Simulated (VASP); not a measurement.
# Sr2MgAl3: molecular dynamics, part 2 of 4

Wanted: temperature, pressure and structure of Sr2MgAl3 along a short trajectory. The start is a cell from a database of measured crystal structures.

VASP 6.6.1; PBE; plane waves and PAW (Sr_sv, Al, Mg).

Still holding for the runs below: The k-mesh is coarse for a metal.

So far. Step 2 (Relax the host): The run ended after 12 ionic steps, 1.092 eV below its first step, once forces and stress met EDIFFG = -0.03. Step 2 (Relax the host): An edge changed by 6 % against the database cell. In a metal the coarse mesh may share the blame. The relaxed cell has a = 6.029, c = 9.549 Å (conventional setting).

## (3) Relax the host again, on a new basis

The volume changed by more than 5 %, so the plane waves of the start no longer fit; a second relaxation removes that error.

Input file INCAR:

```
SYSTEM = Sr2MgAl3
PREC = Normal
ENCUT = 350
EDIFF = 1E-05
NELM = 120
ISMEAR = 1
SIGMA = 0.15
LREAL = Auto
ALGO = Fast
GGA = PE
NBANDS = 43
LORBIT = 11
LWAVE = .FALSE.
LCHARG = .FALSE.
KPAR = 2
NCORE = 2
LASPH = .TRUE.
IBRION = 2
NSW = 30
ISIF = 3
EDIFFG = -0.03
POTIM = 0.4
```

Input file POSCAR:

```
Sr2MgAl3
1.0
    6.0290813978      0.0000000000      0.0000000000
   -3.0145406989      5.2213376521      0.0000000000
    0.0000000000      0.0000000000      9.5491033908
Sr Al Mg
4 6 2
Direct
    0.6666666667      0.3333333333      0.9318812413
    0.3333333333      0.6666666667      0.4318812413
    0.6666666667      0.3333333333      0.5681187587
    0.3333333333      0.6666666667      0.0681187587
    0.6525482737      0.8262741369      0.7500000000
    0.8262741369      0.1737258631      0.2500000000
    0.1737258631      0.3474517263      0.7500000000
    0.3474517263      0.1737258631      0.2500000000
    0.1737258631      0.8262741369      0.7500000000
    0.8262741369      0.6525482737      0.2500000000
    0.0000000000      0.0000000000      0.5000000000
    0.0000000000      0.0000000000      0.0000000000
```

Input file KPOINTS:

```
Automatic mesh
0
Gamma
3 3 2
0 0 0
```

The projector-augmented-wave data sets are Sr_sv, Al and Mg (PBE family, release 64).

Started as:

```sh
mpirun -np 4 vasp_std
```

The program printed:

```text
[... set-up lines as in an earlier step ...]
 entering main loop
       N       E                     dE             d eps       ncg     rms          rms(c)
DAV:   1     0.265279053934E+03    0.26528E+03   -0.21345E+04   516   0.898E+02
DAV:   2    -0.910855818894E+01   -0.27439E+03   -0.26602E+03   614   0.224E+02
DAV:   3    -0.324278150974E+02   -0.23319E+02   -0.23001E+02   725   0.489E+01
DAV:   4    -0.340365691017E+02   -0.16088E+01   -0.16009E+01   776   0.118E+01
DAV:   5    -0.340848273703E+02   -0.48258E-01   -0.48246E-01   720   0.207E+00    0.352E+01
RMM:   6    -0.338268182328E+02    0.25801E+00   -0.35717E-01   519   0.192E+00    0.206E+01
RMM:   7    -0.337673692064E+02    0.59449E-01   -0.50815E-01   566   0.268E+00    0.710E-01
RMM:   8    -0.337590269753E+02    0.83422E-02   -0.88408E-02   586   0.920E-01    0.287E-01
RMM:   9    -0.337617204427E+02   -0.26935E-02   -0.26307E-02   696   0.399E-01    0.243E-01
RMM:  10    -0.337625176465E+02   -0.79720E-03   -0.79306E-03   760   0.182E-01    0.169E-01
RMM:  11    -0.337626371105E+02   -0.11946E-03   -0.22318E-03   668   0.123E-01    0.425E-02
RMM:  12    -0.337627600836E+02   -0.12297E-03   -0.12370E-03   662   0.682E-02    0.311E-02
RMM:  13    -0.337627970093E+02   -0.36926E-04   -0.37909E-04   537   0.382E-02    0.241E-02
RMM:  14    -0.337628140619E+02   -0.17053E-04   -0.15785E-04   510   0.285E-02    0.885E-03
RMM:  15    -0.337628216615E+02   -0.75996E-05   -0.70533E-05   466   0.192E-02
   1 F= -.33762822E+02 E0= -.33760837E+02  d E =-.337628E+02
 curvature:   0.00 expect dE= 0.000E+00 dE for cont linesearch  0.000E+00
 trial: gam= 0.00000 g(F)=  0.110E-04 g(S)=  0.946E-04 ort = 0.000E+00 (trialstep = 0.100E+01)
 search vector abs. value=  0.106E-03
 reached required accuracy - stopping structural energy minimisation
```

Run time: 8.8 s. Hardware: 4 MPI ranks of Intel Xeon 6975P-C (Granite Rapids), shared host; peak memory 0.64 GiB.

From OUTCAR (step 3):

```text
  LATTYP: Found a hexagonal cell.
 ALAT       =     6.0290813978
 C/A-ratio  =     1.5838405158

 Found      6 irreducible k-points:

   dimension x,y,z NGX =    28 NGY =   28 NGZ =   48
   dimension x,y,z NGXF=    56 NGYF=   56 NGZF=   96

   ENCUT  =  350.0 eV  25.72 Ry    5.07 a.u.   9.20  9.20 14.57*2*pi/ulx,y,z

   NELECT =      62.0000    total number of electrons

 E-fermi :   4.0826

 k-point     1 :       0.0000    0.0000    0.0000
  band No.  band energies     occupation
    ...
     28       2.6415      2.00000
     29       2.9435      2.00000
     30       2.9435      2.00000
     31       3.3205      2.00000
     32       3.3206      2.00000
     33       4.2401     -0.05906
     34       4.8262     -0.00000
     35       4.8262     -0.00000
     36       5.1625     -0.00000
     37       5.7051     -0.00000
    ...

 k-point     2 :       0.3333    0.0000    0.0000
  band No.  band energies     occupation
    ...
     28       3.6346      2.00020
     29       3.7585      2.00920
     30       3.8496      2.05041
     31       3.9750      1.93186
     32       4.0894      0.92354
     33       4.5296     -0.00021
     34       4.6426     -0.00000
     35       5.0142     -0.00000
     36       5.7149     -0.00000
     37       5.8469     -0.00000
    ...

  Total       -0.0686380     -0.0686380      0.1413850      0.0000000      0.0000000     -0.0000000
  in kB       -0.3658305     -0.3658305      0.7535612      0.0000000      0.0000000     -0.0000000
  external PRESSURE =       0.0073000 kB  Pullay stress =       0.0000000 kB

  energy-cutoff  :      350.00
  volume of cell :      300.60
      direct lattice vectors                 reciprocal lattice vectors
     6.029081398  0.000000000  0.000000000     0.165862747  0.095760901  0.000000000
    -3.014540699  5.221337652  0.000000000     0.000000000  0.191521803  0.000000000
     0.000000000  0.000000000  9.549103391     0.000000000  0.000000000  0.104721874

 POSITION                                       TOTAL-FORCE (eV/Angst)
 -----------------------------------------------------------------------------------
      3.01454      1.74045      8.89863        -0.000000      0.000000     -0.001424
     -0.00000      3.48089      4.12408        -0.000000      0.000000     -0.001424
      3.01454      1.74045      5.42502        -0.000000      0.000000      0.001424
     -0.00000      3.48089      0.65047        -0.000000      0.000000      0.001424
      1.44343      4.31426      7.16183         0.005894      0.003403      0.000000
      4.45797      0.90708      2.38728         0.005894     -0.003403      0.000000
     -0.00000      1.81416      7.16183        -0.000000     -0.006806     -0.000000
      1.57111      0.90708      2.38728        -0.005894     -0.003403     -0.000000
     -1.44343      4.31426      7.16183        -0.005894      0.003403     -0.000000
      3.01454      3.40717      2.38728         0.000000      0.006806      0.000000
      0.00000      0.00000      4.77455        -0.000000      0.000000      0.000000
      0.00000      0.00000      0.00000        -0.000000      0.000000      0.000000
 -----------------------------------------------------------------------------------
    total drift:                                0.000000      0.000000     -0.000000

  FREE ENERGIE OF THE ION-ELECTRON SYSTEM (eV)
  ---------------------------------------------------
  free  energy   TOTEN  =       -33.7628216615 eV

  energy  without entropy=      -33.7568682617  energy(sigma->0) =      -33.76083719

 total charge
# of ion       s       p       d       tot
------------------------------------------
    1        2.028   5.751   0.273   8.052
    2        2.028   5.751   0.273   8.052
    3        2.028   5.751   0.273   8.052
    4        2.028   5.751   0.273   8.052
    5        0.433   0.333   0.000   0.767
    6        0.433   0.333   0.000   0.767
    7        0.433   0.333   0.000   0.767
    8        0.433   0.333   0.000   0.767
    9        0.433   0.333   0.000   0.767
   10        0.433   0.333   0.000   0.767
   11        0.193   0.154   0.013   0.360
   12        0.193   0.154   0.013   0.360
--------------------------------------------------
tot         11.100  25.310   1.119  37.529

[... 4 parts as in an earlier step ...]

[... 7 further parts left out ...]
```

CONTCAR:

```
Sr2MgAl3
   1.00000000000000
     6.0290813977999997    0.0000000000000000    0.0000000000000000
    -3.0145406988999999    5.2213376520999999    0.0000000000000000
     0.0000000000000000    0.0000000000000000    9.5491033907999991
  Sr              Al              Mg
     4     6     2
Direct
     0.6666666667000030    0.3333333332999970    0.9318812412999975
     0.3333333332999970    0.6666666667000030    0.4318812412999975
     0.6666666667000030    0.3333333332999970    0.5681187587000025
     0.3333333332999970    0.6666666667000030    0.0681187587000025
     0.6525482736999990    0.8262741368999968    0.7500000000000000
     0.8262741368999968    0.1737258631000032    0.2500000000000000
     0.1737258631000032    0.3474517263000010    0.7500000000000000
     0.3474517263000010    0.1737258631000032    0.2500000000000000
     0.1737258631000032    0.8262741368999968    0.7500000000000000
     0.8262741368999968    0.6525482736999990    0.2500000000000000
     0.0000000000000000    0.0000000000000000    0.5000000000000000
     0.0000000000000000    0.0000000000000000    0.0000000000000000
```

Little changed from the start: no atom moved by 0.005 Å and no cell edge by 0.1 %.

Numbers from this step:

* electronic cycles: 15
* free energy (TOTEN): -33.76 eV
* energy at zero smearing: -33.76 eV
* Fermi energy: 4.083 eV

The start already met the threshold, so nothing moved.

(Continued in part 3 of 4.)

[Lines on the potential files, build, host, timing and source positions are cut from VASP's logs without a mark.]

[Logs are printed without paths, hosts, clocks, repeated set-up lines and the standing remarks that a program may print on its own settings, such as how far it seeks lower states.]

[Hosts, paths, dates, database ids (printed as entryN), source tags and the programs' standing remarks are cut or masked in the printed files.]

[Runs that stopped without an error message from VASP are left out.]
